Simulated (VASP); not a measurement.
## Relaxed cell of Mg3Sb2: a test of cutoff and mesh

Aim: test the relaxed volume of Mg3Sb2 against cutoff and mesh. The starting structure is a measured crystal structure from the Crystallography Open Database. The first relaxation on each setting starts from this cell expanded by 3 % in volume.

Main program and level: VASP 6.6.1; Kohn-Sham DFT with plane waves and PAW; PBEsol.

The database entry behind the starting cell is an old determination (1933), so it need not match the best structure at ambient conditions.

## 1. Starting point

It takes space group P-3m1 (No. 164, trigonal). Conventional cell: a = 4.573 Å, b = 4.573 Å, c = 7.229 Å, α = 90.00°, β = 90.00°, γ = 120.00°. Nearest to Sb lie 7 Mg at 2.81 to 3.14 Å. Nearest to Mg lie 4 Sb at 2.81 to 2.86 Å. Mg has 6 Sb at 3.14 Å nearest. Farther neighbours are not listed.

## 2. Reference relaxation

This run starts from the cell of an earlier relaxation, which isn't shown; the restart sets up the plane waves anew.

INCAR

```
SYSTEM = Mg3Sb2
PREC = Accurate
ENCUT = 450
EDIFF = 1E-06
NELM = 100
ISMEAR = 1
SIGMA = 0.15
LREAL = .FALSE.
ALGO = Normal
GGA = PS
NBANDS = 14
LORBIT = 11
LWAVE = .FALSE.
LCHARG = .FALSE.
KPAR = 4
IBRION = 2
NSW = 50
ISIF = 3
EDIFFG = -0.004
```

POSCAR

```
Mg3Sb2
1.0
    4.5559074684      0.0000000000      0.0000000000
   -2.2779537342      3.9455316049      0.0000000000
    0.0000000000      0.0000000000      7.1852572027
Sb Mg
2 3
Direct
    0.6666666667      0.3333333333      0.7762008620
    0.3333333333      0.6666666667      0.2237991380
    0.6666666667      0.3333333333      0.3674576072
    0.3333333333      0.6666666667      0.6325423928
    0.0000000000      0.0000000000      0.0000000000
```

KPOINTS

```
Automatic mesh
0
Gamma
8 8 4
0 0 0
```

Potentials, in the order of the species: Sb and Mg (PBE family, release 64).

Started as:

```sh
> mpirun -np 4 vasp_std
```

The program printed:

```text
[banner, memory and clock lines left out]
running    4 mpi-ranks, on    1 nodes
 distrk:  each k-point on    1 cores,    4 groups
 distr:  one band on    1 cores,    1 groups

 POSCAR found type information on POSCAR SbMg
 POSCAR found :  2 types and       5 ions
|                                                                             |
|               ----> ADVICE to this user running VASP <----                  |
|                                                                             |
|     You enforced a specific xc type in the INCAR file but a different       |
|     [... a line on the potential file left out ...]
|     I HOPE YOU KNOW WHAT YOU ARE DOING!                                     |
|                                                                             |

 LDA part: xc-table for (Slater+PW92), standard interpolation
 POSCAR, INCAR and KPOINTS ok, starting setup
 FFT: planning ... GRIDC
 FFT: planning ... GRID_SOFT
 FFT: planning ... GRID
 WAVECAR not read
 entering main loop
       N       E                     dE             d eps       ncg     rms          rms(c)
DAV:   1     0.414619424370E+02    0.41462E+02   -0.48374E+03   980   0.771E+02
DAV:   2    -0.132783505648E+02   -0.54740E+02   -0.49577E+02  1222   0.117E+02
DAV:   3    -0.167229168900E+02   -0.34446E+01   -0.33315E+01  1310   0.315E+01
DAV:   4    -0.167869602806E+02   -0.64043E-01   -0.63571E-01  1142   0.431E+00
DAV:   5    -0.167878580654E+02   -0.89778E-03   -0.89778E-03  1310   0.648E-01    0.429E+00
DAV:   6    -0.162790071468E+02    0.50885E+00   -0.58089E-01  1118   0.323E+00    0.258E+00
DAV:   7    -0.161634292751E+02    0.11558E+00   -0.39646E-01  1220   0.272E+00    0.102E+00
DAV:   8    -0.161596178970E+02    0.38114E-02   -0.19003E-02  1094   0.787E-01    0.526E-02
DAV:   9    -0.161595635657E+02    0.54331E-04   -0.56492E-04  1184   0.166E-01    0.467E-02
DAV:  10    -0.161595756275E+02   -0.12062E-04   -0.52077E-05  1228   0.444E-02    0.159E-02
DAV:  11    -0.161595811765E+02   -0.55490E-05   -0.10123E-05  1076   0.173E-02    0.423E-03
DAV:  12    -0.161595809667E+02    0.20981E-06   -0.23835E-06  1146   0.772E-03
   1 F= -.16159581E+02 E0= -.16159945E+02  d E =-.161596E+02
 curvature:   0.00 expect dE= 0.000E+00 dE for cont linesearch  0.000E+00
 trial: gam= 0.00000 g(F)=  0.621E-06 g(S)=  0.848E-05 ort = 0.000E+00 (trialstep = 0.100E+01)
 search vector abs. value=  0.910E-05
 reached required accuracy - stopping structural energy minimisation
```

The job ended after 15 s (4 MPI ranks of AMD EPYC 7R43, shared host; peak memory 0.86 GiB).

The logs omit lines about the potential files and the build; timing stands in the text.

OUTCAR, selected parts (step 2):

```text
ion  position               nearest neighbor table
   1  0.667  0.333  0.776-   4 2.83   4 2.83   4 2.83   3 2.94   5 3.08   5 3.08   5 3.08
   2  0.333  0.667  0.224-   3 2.83   3 2.83   3 2.83   4 2.94   5 3.08   5 3.08   5 3.08
   3  0.667  0.333  0.367-   2 2.83   2 2.83   2 2.83   1 2.94   4 3.25   4 3.25   4 3.25
   4  0.333  0.667  0.633-   1 2.83   1 2.83   1 2.83   2 2.94   3 3.25   3 3.25   3 3.25
   5  0.000  0.000  0.000-   1 3.08   2 3.08   2 3.08   1 3.08   1 3.08   2 3.08

  LATTYP: Found a hexagonal cell.
 ALAT       =     4.5559074684
 C/A-ratio  =     1.5771297491

 Subroutine GETGRP returns: Found 12 space group operations
 (whereof 12 operations were pure point group operations)

The static configuration has the point symmetry D_3d.

 Found     35 irreducible k-points:

   k-points           NKPTS =     35   k-points in BZ     NKDIM =     35   number of bands    NBANDS=     14

   dimension x,y,z NGX =    32 NGY =   32 NGZ =   50
   dimension x,y,z NGXF=    64 NGYF=   64 NGZF=  100

   ENCUT  =  450.0 eV  33.07 Ry    5.75 a.u.   7.88  7.88 12.43*2*pi/ulx,y,z

   NELECT =      16.0000    total number of electrons

 k-points in reciprocal lattice and weights: Automatic mesh
   0.00000000  0.00000000  0.00000000       0.004
   0.12500000  0.00000000  0.00000000       0.023
   0.25000000  0.00000000  0.00000000       0.023
   0.37500000  0.00000000  0.00000000       0.023
   0.50000000  0.00000000  0.00000000       0.012
   0.12500000  0.12500000  0.00000000       0.023
   0.25000000  0.12500000  0.00000000       0.047
   0.37500000  0.12500000  0.00000000       0.047
   0.25000000  0.25000000  0.00000000       0.023
[...]
0.25000000  0.25000000  0.50000000       0.023
   0.37500000  0.25000000  0.50000000       0.023

 average (electrostatic) potential at core
       1 -87.1533       2 -87.1533       3 -37.3009       4 -37.3009       5 -37.9483

 E-fermi :   4.6569

 k-point     1 :       0.0000    0.0000    0.0000
  band No.  band energies     occupation
    ...
      4       3.3742      2.00000
      5       3.3742      2.00000
      6       4.0976      2.00000
      7       4.0976      2.00000
      8       4.5376      1.97753
      9       5.6207     -0.00000
     10       5.6856     -0.00000
     11       7.5272     -0.00000
     12       7.5272     -0.00000
     13       8.3223      0.00000
    ...

 k-point     2 :       0.1250    0.0000    0.0000
  band No.  band energies     occupation
    ...
      4       2.4246      2.00000
      5       3.0747      2.00000
      6       3.2081      2.00000
      7       4.0975      2.00000
      8       4.3782      2.02461
      9       6.2772     -0.00000
     10       6.4609     -0.00000
     11       7.1564     -0.00000
     12       7.7578      0.00000
     13       8.0134      0.00000
    ...

 k-point     3 :       0.2500    0.0000    0.0000
  band No.  band energies     occupation
    ...
      4       1.0794      2.00000
      5       2.0024      2.00000
      6       2.6016      2.00000
      7       3.8137      2.00000
      8       3.9140      2.00000
      9       5.5840     -0.00000
     10       6.8031     -0.00000
     11       7.2221     -0.00000
     12       7.7128      0.00000
     13       8.3551      0.00000
    ...

  Total       -0.0185855     -0.0185855     -0.0137053      0.0000000      0.0000000      0.0000000
  in kB       -0.2305488     -0.2305488     -0.1700105      0.0000000      0.0000000      0.0000000
  external PRESSURE =      -0.2103694 kB  Pullay stress =       0.0000000 kB

  energy-cutoff  :      450.00
  volume of cell :      129.16
      direct lattice vectors                 reciprocal lattice vectors
     4.555907468  0.000000000  0.000000000     0.219495239  0.126725635  0.000000000
    -2.277953734  3.945531605  0.000000000     0.000000000  0.253451271  0.000000000
     0.000000000  0.000000000  7.185257203     0.000000000  0.000000000  0.139173863

 POSITION                                       TOTAL-FORCE (eV/Angst)
 -----------------------------------------------------------------------------------
      2.27795      1.31518      5.57720        -0.000000     -0.000000     -0.001291
     -0.00000      2.63035      1.60805         0.000000      0.000000      0.001291
      2.27795      1.31518      2.64028         0.000000     -0.000000      0.002183
     -0.00000      2.63035      4.54498         0.000000      0.000000     -0.002183
      0.00000      0.00000      0.00000        -0.000000      0.000000      0.000000
 -----------------------------------------------------------------------------------
    total drift:                                0.000000     -0.000000      0.000000

  FREE ENERGIE OF THE ION-ELECTRON SYSTEM (eV)
  ---------------------------------------------------
  free  energy   TOTEN  =       -16.1595809667 eV

  energy  without entropy=      -16.1606721623  energy(sigma->0) =      -16.15994470

 reached required accuracy - stopping structural energy minimisation

 total charge
# of ion       s       p       d       tot
------------------------------------------
    1        1.124   1.418   0.012   2.555
    2        1.124   1.418   0.012   2.555
    3        0.183   0.134   0.023   0.340
    4        0.183   0.134   0.023   0.340
    5        0.150   0.102   0.020   0.272
--------------------------------------------------
tot          2.765   3.207   0.091   6.063

[... 3 further parts left out ...]
```

CONTCAR:

```
Mg3Sb2
   1.00000000000000
     4.5559074684000000    0.0000000000000000    0.0000000000000000
    -2.2779537342000000    3.9455316049000002    0.0000000000000000
     0.0000000000000000    0.0000000000000000    7.1852572026999999
  Sb              Mg
     2     3
Direct
     0.6666666667000030    0.3333333332999970    0.7762008620000032
     0.3333333332999970    0.6666666667000030    0.2237991379999968
     0.6666666667000030    0.3333333332999970    0.3674576072000022
     0.3333333332999970    0.6666666667000030    0.6325423927999978
     0.0000000000000000    0.0000000000000000    0.0000000000000000
```

The PAW data sets were made with PBE, which is usual practice but a small mismatch for other functionals. Methfessel-Paxton smearing is not meant for a cell with a gap. The run keeps the 12 symmetry operations of its start, so it cannot find a distortion of lower symmetry.

The reference relaxation ends at 25.832 Å³ an atom.

## 3. Relaxation with a cutoff of 200 eV

Against step 2 the input has ENCUT = 200. This run starts from the cell of an earlier relaxation, which isn't shown; the restart sets up the plane waves anew.

Changes to INCAR since step 2:

```diff
@@ -2,3 +2,3 @@
 PREC = Accurate
-ENCUT = 450
+ENCUT = 200
 EDIFF = 1E-06
```

POSCAR

```
Mg3Sb2
1.0
    4.5541608686      0.0000000000      0.0000000000
   -2.2770804344      3.9440190052      0.0000000000
    0.0000000000      0.0000000000      7.1819290724
Sb Mg
2 3
Direct
    0.6666666667      0.3333333333      0.7762954373
    0.3333333333      0.6666666667      0.2237045627
    0.6666666667      0.3333333333      0.3674619093
    0.3333333333      0.6666666667      0.6325380907
    0.0000000000      0.0000000000      0.0000000000
```

KPOINTS is that of step 2.

Started as:

```sh
> mpirun -np 4 vasp_std
```

The program printed:

```text
[banner, memory and clock lines left out]
running    4 mpi-ranks, on    1 nodes
[...]
[... a notice as in an earlier step ...]

 LDA part: xc-table for (Slater+PW92), standard interpolation
 POSCAR, INCAR and KPOINTS ok, starting setup
[...]
entering main loop
       N       E                     dE             d eps       ncg     rms          rms(c)
DAV:   1     0.181564780854E+02    0.18156E+02   -0.29625E+03   980   0.391E+02
DAV:   2    -0.151427741063E+02   -0.33299E+02   -0.30218E+02  1292   0.842E+01
DAV:   3    -0.167559327377E+02   -0.16132E+01   -0.16042E+01  1274   0.200E+01
DAV:   4    -0.167692515440E+02   -0.13319E-01   -0.13317E-01  1118   0.230E+00
[...]
DAV:  10    -0.161443966671E+02   -0.12785E-04   -0.50116E-05  1226   0.400E-02    0.129E-02
DAV:  11    -0.161444003937E+02   -0.37266E-05   -0.62966E-06  1094   0.140E-02    0.451E-03
DAV:  12    -0.161444004409E+02   -0.47168E-07   -0.19141E-06   924   0.668E-03
   1 F= -.16144400E+02 E0= -.16144764E+02  d E =-.161444E+02
[...]
reached required accuracy - stopping structural energy minimisation
```

Run time: 6.4 s. Hardware: 4 MPI ranks; peak memory 0.48 GiB.

Parts of OUTCAR (step 3):

```text
  Total        0.0095669      0.0095669      0.0161238     -0.0000000      0.0000000      0.0000000
  in kB        0.1188208      0.1188208      0.2002577     -0.0000000      0.0000000      0.0000000
  external PRESSURE =       0.1459664 kB  Pullay stress =       0.0000000 kB

 POSITION                                       TOTAL-FORCE (eV/Angst)
 -----------------------------------------------------------------------------------
      2.27708      1.31467      5.57530        -0.000000      0.000000      0.000630
     -0.00000      2.62935      1.60663        -0.000000      0.000000     -0.000630
      2.27708      1.31467      2.63909         0.000000      0.000000      0.001788
     -0.00000      2.62935      4.54284        -0.000000      0.000000     -0.001788
      0.00000      0.00000      0.00000        -0.000000      0.000000     -0.000000
 -----------------------------------------------------------------------------------
    total drift:                                0.000000     -0.000000     -0.000000

  FREE ENERGIE OF THE ION-ELECTRON SYSTEM (eV)
  ---------------------------------------------------
  free  energy   TOTEN  =       -16.1444004409 eV

  energy  without entropy=      -16.1454912865  energy(sigma->0) =      -16.14476406

[... 2 parts as in an earlier step ...]

[... 2 further parts left out ...]
[key lines of the parts left out:]
E-fermi :   4.6713
```

With a cutoff of 200 eV the cell ends at 25.800 Å³ an atom, -0.12 % from the reference.

## 4. Relaxation with a 4×4×3 mesh

Against step 2 the input has a 4×4×3 mesh. This run starts from the cell of an earlier relaxation, which isn't shown; the restart sets up the plane waves anew.

Changes to INCAR since step 3:

```diff
@@ -2,3 +2,3 @@
 PREC = Accurate
-ENCUT = 200
+ENCUT = 450
 EDIFF = 1E-06
```

POSCAR

```
Mg3Sb2
1.0
    4.5742811417      0.0000000000      0.0000000000
   -2.2871405709      3.9614436728      0.0000000000
    0.0000000000      0.0000000000      7.1338660504
Sb Mg
2 3
Direct
    0.6666666667      0.3333333333      0.7761558844
    0.3333333333      0.6666666667      0.2238441156
    0.6666666667      0.3333333333      0.3657934845
    0.3333333333      0.6666666667      0.6342065155
    0.0000000000      0.0000000000      0.0000000000
```

KPOINTS

```
Automatic mesh
0
Gamma
4 4 3
0 0 0
```

Started as:

```sh
> mpirun -np 4 vasp_std
```

The program printed:

```text
[... set-up lines as in an earlier step ...]
 entering main loop
       N       E                     dE             d eps       ncg     rms          rms(c)
DAV:   1     0.453762299356E+02    0.45376E+02   -0.48530E+03   252   0.776E+02
DAV:   2    -0.128166765440E+02   -0.58193E+02   -0.52661E+02   298   0.117E+02
DAV:   3    -0.166347801531E+02   -0.38181E+01   -0.37718E+01   330   0.331E+01
DAV:   4    -0.166911048935E+02   -0.56325E-01   -0.56305E-01   306   0.458E+00
[...]
DAV:  10    -0.160137642214E+02   -0.13513E-04   -0.79616E-05   324   0.535E-02    0.262E-02
DAV:  11    -0.160137710819E+02   -0.68605E-05   -0.12810E-05   282   0.197E-02    0.701E-03
DAV:  12    -0.160137708330E+02    0.24890E-06   -0.13617E-06   222   0.695E-03
   1 F= -.16013771E+02 E0= -.16013520E+02  d E =-.160138E+02
[...]
reached required accuracy - stopping structural energy minimisation
```

The job ended after 7.8 s (4 MPI ranks; peak memory 0.71 GiB).

Parts of OUTCAR (step 4):

```text
  Total        0.0191797      0.0191797      0.0004675     -0.0000000      0.0000000     -0.0000000
  in kB        0.2377120      0.2377120      0.0057946     -0.0000000      0.0000000     -0.0000000
  external PRESSURE =       0.1604062 kB  Pullay stress =       0.0000000 kB

 POSITION                                       TOTAL-FORCE (eV/Angst)
 -----------------------------------------------------------------------------------
      2.28714      1.32048      5.53699        -0.000000      0.000000     -0.002902
     -0.00000      2.64096      1.59687        -0.000000      0.000000      0.002902
      2.28714      1.32048      2.60952        -0.000000      0.000000      0.000401
     -0.00000      2.64096      4.52434         0.000000     -0.000000     -0.000401
      0.00000      0.00000      0.00000         0.000000      0.000000      0.000000
 -----------------------------------------------------------------------------------
    total drift:                               -0.000000      0.000000      0.000000

  FREE ENERGIE OF THE ION-ELECTRON SYSTEM (eV)
  ---------------------------------------------------
  free  energy   TOTEN  =       -16.0137708330 eV

  energy  without entropy=      -16.0130197871  energy(sigma->0) =      -16.01352048

[... 1 part as in an earlier step ...]

[... 3 further parts left out ...]
[key lines of the parts left out:]
E-fermi :   4.6367
```

With a 4×4×3 mesh the cell ends at 25.854 Å³ an atom, +0.09 % from the reference, a by +0.4 % and c by -0.7 %.

(Continued in part 2 of 2.)

[Lines on the potential files, build, host, timing and source positions are cut from VASP's logs without a mark.]

[Logs are printed without paths, hosts, clocks, repeated set-up lines and the standing remarks that a program may print on its own settings, such as how far it seeks lower states.]

[Hosts, paths, dates, database ids (printed as entryN), source tags and the programs' standing remarks are cut or masked in the printed files.]
